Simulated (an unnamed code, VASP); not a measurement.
# CsHS: VASP beside the unnamed code

Aim: how closely do two programs agree when they are given the same cell, functional and k mesh? The cell is taken from a series of runs on this material, whose earlier steps may have relaxed, scaled, displaced or heated it; both programs get it as it stands.

Program: the unnamed code. Level of theory: plane waves, with VASP 6.6.1 beside it; HSE06. Results are calculated unless marked as measured.

## (1) The starting structure

It takes space group I4/m (No. 87, tetragonal). Conventional cell: a = 8.310 Å, b = 8.310 Å, c = 9.163 Å, α = 90.00°, β = 90.00°, γ = 90.00°. Cs has 4 H at 3.22 Å and 8 S at 3.69 to 3.76 Å nearest. Nearest to Cs lie 4 H at 3.25 Å and 8 S at 3.68 to 3.78 Å. H has 2 S at 1.35 to 2.73 Å and 2 H at 3.02 Å and 4 Cs at 3.22 to 3.25 Å nearest. Nearest to S lie 2 H at 1.35 to 2.73 Å and 8 Cs at 3.68 to 3.78 Å. Farther neighbours and most contacts between anions are not listed.

## (2) the unnamed code: G0W0 gap, HSE06

The unnamed code runs on its PAW soft_1 files.

Quasiparticle shifts depend on high empty states and on the cores, so they are the hardest test of two PAW sets.

Input file input.yaml:

```yaml
crystal:
  lattice:
    - [-4.154961405, 4.154961405, 4.58144418]
    - [4.154961405, -4.154961405, 4.58144418]
    - [4.154961405, 4.154961405, -4.58144418]
  atoms:
    - { symbol: Cs, position: [0.25, 0.75, 0.5] }
    - { symbol: Cs, position: [0.26720894, 0.26720894, 0.0] }
    - { symbol: Cs, position: [0.73279106, 0.73279106, 0.0] }
    - { symbol: Cs, position: [0.75, 0.25, 0.5] }
    - { symbol: H, position: [0.08607895, 0.24183836, 0.3279173] }
    - { symbol: H, position: [0.24183836, 0.91392105, 0.15575941] }
    - { symbol: H, position: [0.75816164, 0.08607895, 0.84424059] }
    - { symbol: H, position: [0.91392105, 0.75816164, 0.6720827] }
    - { symbol: S, position: [0.24180129, 0.7513229, 0.99312419] }
    - { symbol: S, position: [0.2486771, 0.24180129, 0.49047839] }
    - { symbol: S, position: [0.7513229, 0.75819871, 0.50952161] }
    - { symbol: S, position: [0.75819871, 0.2486771, 0.00687581] }
kpoints:
  mp_grid: { grid: [2, 2, 2] }
hamiltonian:
  xc: hse06
  pseudopotentials: { kind: paw, paw: { folder: soft_1 } }
scf:
  occupations: { method: fixed }
gw:
  n_empty_bands: 718
  ecut_chi: 100
  qp_bands: [v4, c4]
  qp_kpoints: band_edges
  screening: { model: contour_deformation }
```

On the command line:

```console
$ dft run input.yaml --threads 2 --pin off --max-ram 92160MiB --backend cuda --events-out ev --progress --plain --runs-dir out --devices 1 --max-vram 13GiB
```

Numbers of over 12 decimals in the logs are rounded to 6 here.

The program printed:

```text
GPUs: using 1 of 1 available (devices: 1).
Engine: dft, x86_64-unknown-linux-gnu
Pseudopotentials: kind: paw
Pseudopotential: Cs, paw, valence charge 9, recommended cutoff 420 eV (normal), soft_1/Cs.paw
Pseudopotential: H, paw, valence charge 1, recommended cutoff 420 eV (normal), soft_1/H.paw
Pseudopotential: S, paw, valence charge 6, recommended cutoff 420 eV (normal), soft_1/S.paw
Functional definition: HSE06
  parameter a = 0.25
  parameter omega = 0.11/bohr
  exchange = pbe_x - a*pbe_x_sr(omega) + a*exact_x_sr(omega)
  correlation = pbe_c
davidson cushion auto → on  (no smearing: the cushion is to keep the highest requested band from converging to the state above it; pin scf.eigensolver.cushion to override)
device memory: the entry about to start is reckoned to put 2.9 GiB on a device that reports 41.7 GiB free (of which the cap on the GPU budget leaves the run 13.0 GiB)
GPU FFT provider: cuFFT
GPU libraries: cuBLAS 13.8.2, cuFFT 12.4.0, cuSOLVER 12.3.4
Crystal: 12 atoms, lattice volume = 316.371 Å³
Basis set: ecut = 420 eV, 6211 PW (Γ)
Bands: 44, of which v1, the nominal top of the filled ones, is band 32 counted from 1 (31 counted from 0)
Symmetry: 8 space group operations
Space group: I4/m (ITA 87), of the structure as read, at distance tolerance 6.8e-5 Å
k-points: 4 of 8
Non-local potential: Cs, projectors of the file, l = 0: 3, l = 1: 2, l = 2: 2, l = 3: 2
Non-local potential: H, projectors of the file, l = 0: 2, l = 1: 1
Non-local potential: S, projectors of the file, l = 0: 2, l = 1: 2, l = 2: 1
PAW form: soft (Blöchl's): semilocal exchange-correlation on the pseudo side does not see the compensation charge
PAW frozen core: Cs, regenerated for the run's functional, and the local potential with it (the file was generated under x = pbe(κ = 0.804, μ = 0.219515), c = pbe(β = 0.066725))
PAW frozen core: S, regenerated for the run's functional, and the local potential with it (the file was generated under x = pbe(κ = 0.804, μ = 0.219515), c = pbe(β = 0.066725))
PAW one-centre angular grid: Cs, 194 points (default); XC on 96 Gauss nodes
PAW one-centre angular grid: H, 110 points (default); XC on 64 Gauss nodes
PAW one-centre angular grid: S, 110 points (default); XC on 64 Gauss nodes
Initial density: superposition of atomic densities (chi_scale 0.1, normalization cell, long waves kept (reshape's long-wave potential 0.00 eV rms))
Initial wavefunctions: pseudopotential atomic-orbital guess
GPU buffer pool allocated for 125000 grid points (all kernels)
GPU transforms: local potential and band sums: pruned to the plane-wave sphere, on 50×50×50
Functional: x = pbe(κ = 0.804, μ = 0.219515), c = pbe(β = 0.066725), warm-up for x = pbe(κ = 0.804, μ = 0.219515) + 0.25 (exact − pbe) at short range (hse, ω = 0.207870 Å⁻¹), c = pbe(β = 0.066725); HSE06 as pw.x's `hse` composes it (authors' and Libxc's form: `xc: wpbeh`)
SCF iter   1: F=—  HF=-26364.923965 eV  |F-HF|=—  |Δ(HF+E_count)|=         —  Δρ=2.94e-2  dr2=1.86e0  ethr=1.00e-1  ⟨swp⟩=7.2  Hψ=634  notcnv=0
preconditioner: auto → none  [insulator: Δε(μ)=3.327 eV  Ē_g=11.030 eV  n_scr=50 (ndim 8)  ℏωp=15.6 eV  f_vac=0.001]
SCF iter   2: F=—  HF=-26364.697592 eV  |F-HF|=—  |Δ(HF+E_count)|=   2.26e-1  Δρ=1.27e-2  dr2=3.10e-1  ethr=2.90e-3  ⟨swp⟩=7.5  Hψ=587  notcnv=0  defer=17
iter 3 solved again at ethr=3.58e-5 eV; its pass at ethr=4.84e-4 eV (dr2=2.29e-2 eV) is discarded
SCF iter   3: F=—  HF=-26364.708067 eV  |F-HF|=—  |Δ(HF+E_count)|=   1.05e-2  Δρ=2.80e-3  dr2=2.42e-2  ethr=3.58e-5  ⟨swp⟩=6.5  Hψ=1031  notcnv=0  defer=4
SCF iter   4: F=-26364.705068 eV  HF=-26364.704902 eV  |F-HF|=1.66e-4  |Δ(HF+E_count)|=   3.16e-3  Δρ=5.78e-4  dr2=1.05e-3  ethr=3.58e-5  ⟨swp⟩=4.2  Hψ=506  notcnv=0  defer=1
SCF 1 stopped early in 4 iterations: F = -26364.705068 eV  dr2 = 1.05e-3
  greatest PAW one-centre occupation: 0.926 electrons in one spin orbital (limit 2), on the Cs atom at site 2 (counted from 0), in its partial waves of l = 0
device memory: the entry about to start is reckoned to put 3.4 GiB on a device that reports 41.1 GiB free (of which the cap on the GPU budget leaves the run 13.0 GiB)
GPU FFT provider: cuFFT
GPU libraries: cuBLAS 13.8.2, cuFFT 12.4.0, cuSOLVER 12.3.4
Initial density: handed on by an earlier stage of this run
Initial wavefunctions: those handed on with the density
GPU buffer pool allocated for 125000 grid points (all kernels)
GPU transforms: local potential and band sums: pruned to the plane-wave sphere, on 50×50×50
Functional: x = pbe(κ = 0.804, μ = 0.219515) + 0.25 (exact − pbe) at short range (hse, ω = 0.207870 Å⁻¹), c = pbe(β = 0.066725); HSE06 as pw.x's `hse` composes it (authors' and Libxc's form: `xc: wpbeh`)
[...]
SCF 2 stopped early in 6 iterations: F = -26387.203239 eV  dr2 = 1.50e-6
  greatest PAW one-centre occupation: 0.923 electrons in one spin orbital (limit 2), on the Cs atom at site 2 (counted from 0), in its partial waves of l = 0
hybrid outer 1: dexx = +1.163e-2 eV, tail = 2.19e-5 eV
GPU FFT provider: cuFFT
GPU libraries: cuBLAS 13.8.2, cuFFT 12.4.0, cuSOLVER 12.3.4
GPU buffer pool allocated for 125000 grid points (all kernels)
GPU transforms: local potential and band sums: pruned to the plane-wave sphere, on 50×50×50
[...]
Exchange-term sweep: 1 of 4 (spin, k) points
Exchange-term sweep: 2 of 4 (spin, k) points
Exchange-term sweep: 3 of 4 (spin, k) points
Exchange-term sweep: 4 of 4 (spin, k) points
G₀W₀ screening: q 1/4
[... further progress lines ...]
device memory: the entry about to start is reckoned to put 1.3 GiB on a device that reports 37.3 GiB free (of which the cap on the GPU budget leaves the run 13.0 GiB)
NSCF: frozen V_eff on 1 k-points
device memory: the entry about to start is reckoned to put 1.3 GiB on a device that reports 37.9 GiB free (of which the cap on the GPU budget leaves the run 13.0 GiB)
NSCF: frozen V_eff on 1 k-points
device memory: the entry about to start is reckoned to put 1.3 GiB on a device that reports 42.0 GiB free (of which the cap on the GPU budget leaves the run 13.0 GiB)
NSCF: frozen V_eff on 1 k-points
hybrid SCF converged: 2 outer / 9 inner (+4 warm-up), last move |dexx| = 3.03e-7 eV, tail = 8.76e-8 eV
Stability not checked: this state was not tested for a lower state beside it, because the functional holds exact exchange (a hybrid, or Hartree-Fock), whose exchange loop this test does not read (fock_operator; see scf.lower_state_search)
Free energy (F): -26387.203523 eV
Frozen-core exchange: fock
Harris-Foulkes:  -26387.203523 eV  (|F-HF|=1.67e-8)
Internal energy: -26387.203523 eV  (E = F + TS)
E sigma→0 (E₀):  -26387.203523 eV
Fermi energy:    2.860657 eV
--- Per-component energies (eV) ---
  E_band       = -321.274908
  E_kinetic    = 1053.744695
  E_local      = -1472.243765  (includes V_loc(G=0)·N_el)
  E_nonlocal   = 230.959083
  E_hartree    = 473.675434
  E_xc         = -894.327862
  E_vxc        = -748.496909  (∫ρ·V_xc dr)
  E_exx        = -117.267949  (= α·E_x^exact, valence–valence)
  E_paw        = -22801.433433  (= ΣΔE_a)
  E_vpaw       = -98.045435  (= ΣTr[D̂ρ^β])
  E_aug_tail   = -0.003798  (compensation charges beyond the density's cutoff)
  E_ewald      = -2859.301315
  E_core_change = -1.004613  (= ΣΔE_core)
  E_smearing   = -0.000000  (= −TS)
  E_closure    = 0.000000  (closes the sum)
  Σ components = -26387.203523   (vs F -26387.203523, Δ=-3.64e-12)
--- Band table (eV) ---
  k-point 0: bands = [... 28 lower, 2.6916, 2.6967, 2.7762, 2.8607, 7.4524, 7.5466, 7.7031, 8.1391, ... 4 higher]
  k-point 1: bands = [... 28 lower, 2.3360, 2.3725, 2.6615, 2.6626, 8.8215, 8.8766, 9.1868, 9.2148, ... 4 higher]
  k-point 2: bands = [... 28 lower, 2.5076, 2.5302, 2.5565, 2.5764, 8.3879, 8.4230, 8.7820, 8.8523, ... 4 higher]
  k-point 3: bands = [... 28 lower, 2.3358, 2.3471, 2.4977, 2.4977, 8.7067, 8.8502, 8.9857, 9.0832, ... 4 higher]
  guard bands above this table: 4 of the run's 44 bands. The solve was not asked for them (output.publish_guard_bands: true or output.eigenvalues: true publishes all)
--- G₀W₀: contour deformation, 5 samples at zero and on the imaginary axis and 1 off it, 8 q-points, 718 empty bands' worth ---
  eigenvalues of the whole cell's RPA ε∞ on this k-mesh (on a slab, of 1 + 4πα/V) = 2.8164, 2.8807, 2.8807; static W/v taken at q = 0 is 0.349751
  bands read: the sum over 750 bands ends inside a degenerate multiplet in 2 slots, whose members it reads at an even weight; the widest, k=0: bands 750 to 751 (counted from 1) at 1/2 each
  gw.qp_kpoints: band_edges: 4 of 4 stored k-points solved, in 1 pass; an edge of the gap read off the rows below is read off those points alone
    ik  band        ε_KS         Σx   Σc(E_QP)       V_xc       Z   E_QP_lin       E_QP  E_QP is
     0    29      2.6916   -17.6494     1.9305   -14.9241  0.7979     1.8895     1.8969  root
     0    30      2.6967   -17.6458     1.9227   -14.9306  0.7979     1.8969     1.9042  root
     0    31      2.7762   -17.7751     1.9337   -15.0377  0.7988     1.9650     1.9724  root
     0    32      2.8607   -17.6315     1.9402   -14.8834  0.7974     2.0452     2.0528  root
     0    33      7.4524    -4.6513    -3.1796    -8.3999  0.8476     8.0241     8.0214  root
     0    34      7.5466    -5.1734    -3.3235    -8.9676  0.8478     8.0191     8.0172  root
     0    35      7.7031    -4.2153    -3.1919    -7.8514  0.8540     8.1489     8.1473  root
     0    36      8.1391    -3.9790    -3.2637    -7.6861  0.8536     8.5841     8.5824  root
     1    29      2.3360   -17.0671     1.9388   -14.3108  0.7971     1.5103     1.5185  root
     1    30      2.3725   -17.1861     1.9379   -14.4346  0.7974     1.5509     1.5590  root
     1    31      2.6615   -17.4063     1.9379   -14.6498  0.7977     1.8350     1.8429  root
     1    32      2.6626   -17.4065     1.9389   -14.6492  0.7977     1.8362     1.8442  root
     1    33      8.8215    -4.8235    -3.2926    -8.6461  0.8442     9.3541     9.3515  root
     1    34      8.8766    -4.9816    -3.3648    -8.8852  0.8433     9.4181     9.4154  root
     1    35      9.1868    -4.8985    -3.3833    -8.7772  0.8469     9.6844     9.6821  root
     1    36      9.2148    -4.7330    -3.3382    -8.5670  0.8479     9.7128     9.7106  root
     2    29      2.5076   -17.3627     1.9356   -14.6192  0.7974     1.6919     1.6997  root
     2    30      2.5302   -17.4071     1.9329   -14.6683  0.7977     1.7165     1.7243  root
     2    31      2.5565   -17.4760     1.9426   -14.7202  0.7983     1.7355     1.7434  root
     2    32      2.5764   -17.4890     1.9437   -14.7311  0.7983     1.7544     1.7623  root
     2    33      8.3879    -4.9555    -3.3052    -8.8524  0.8433     8.9828     8.9796  root
     2    34      8.4230    -4.9961    -3.3158    -8.8990  0.8424     9.0132     9.0101  root
     2    35      8.7820    -5.0486    -3.4268    -9.0043  0.8460     9.3135     9.3109  root
     2    36      8.8523    -5.2005    -3.4195    -9.1585  0.8443     9.3935     9.3908  root
     3    29      2.3358   -17.0612     1.9504   -14.2889  0.7965     1.5056     1.5139  root
     3    30      2.3471   -17.1138     1.9298   -14.3672  0.7973     1.5222     1.5303  root
     3    31      2.4977   -17.0928     1.9409   -14.3205  0.7971     1.6579     1.6662  root
     3    32      2.4977   -17.0928     1.9409   -14.3205  0.7971     1.6579     1.6662  root
     3    33      8.7067    -4.8023    -3.3093    -8.7348  0.8382     9.3334     9.3298  root
     3    34      8.8502    -4.2546    -3.4472    -8.2516  0.8485     9.4029     9.4000  root
     3    35      8.9857    -4.2227    -3.4432    -8.1878  0.8479     9.5103     9.5076  root
     3    36      9.0832    -4.1274    -3.4532    -8.1047  0.8477     9.6101     9.6074  root
```

Elapsed: 62 s, on 1 × NVIDIA H100 80GB HBM3 (shared by up to 6 runs) with 2 threads of AMD EPYC 7R13 (Zen 3), shared host; peak memory 2 GiB.

(Part 1 of 2 ends here.)

[Lines on the potential files, build, host, timing and source positions are cut from VASP's logs without a mark.]

[Logs are printed without paths, hosts, clocks, repeated set-up lines and the standing remarks that a program may print on its own settings, such as how far it seeks lower states.]

[Hosts, paths, dates, database ids (printed as entryN), source tags and the programs' standing remarks are cut or masked in the printed files.]

[VASP runs that did not converge can be left out without a line of their own.]
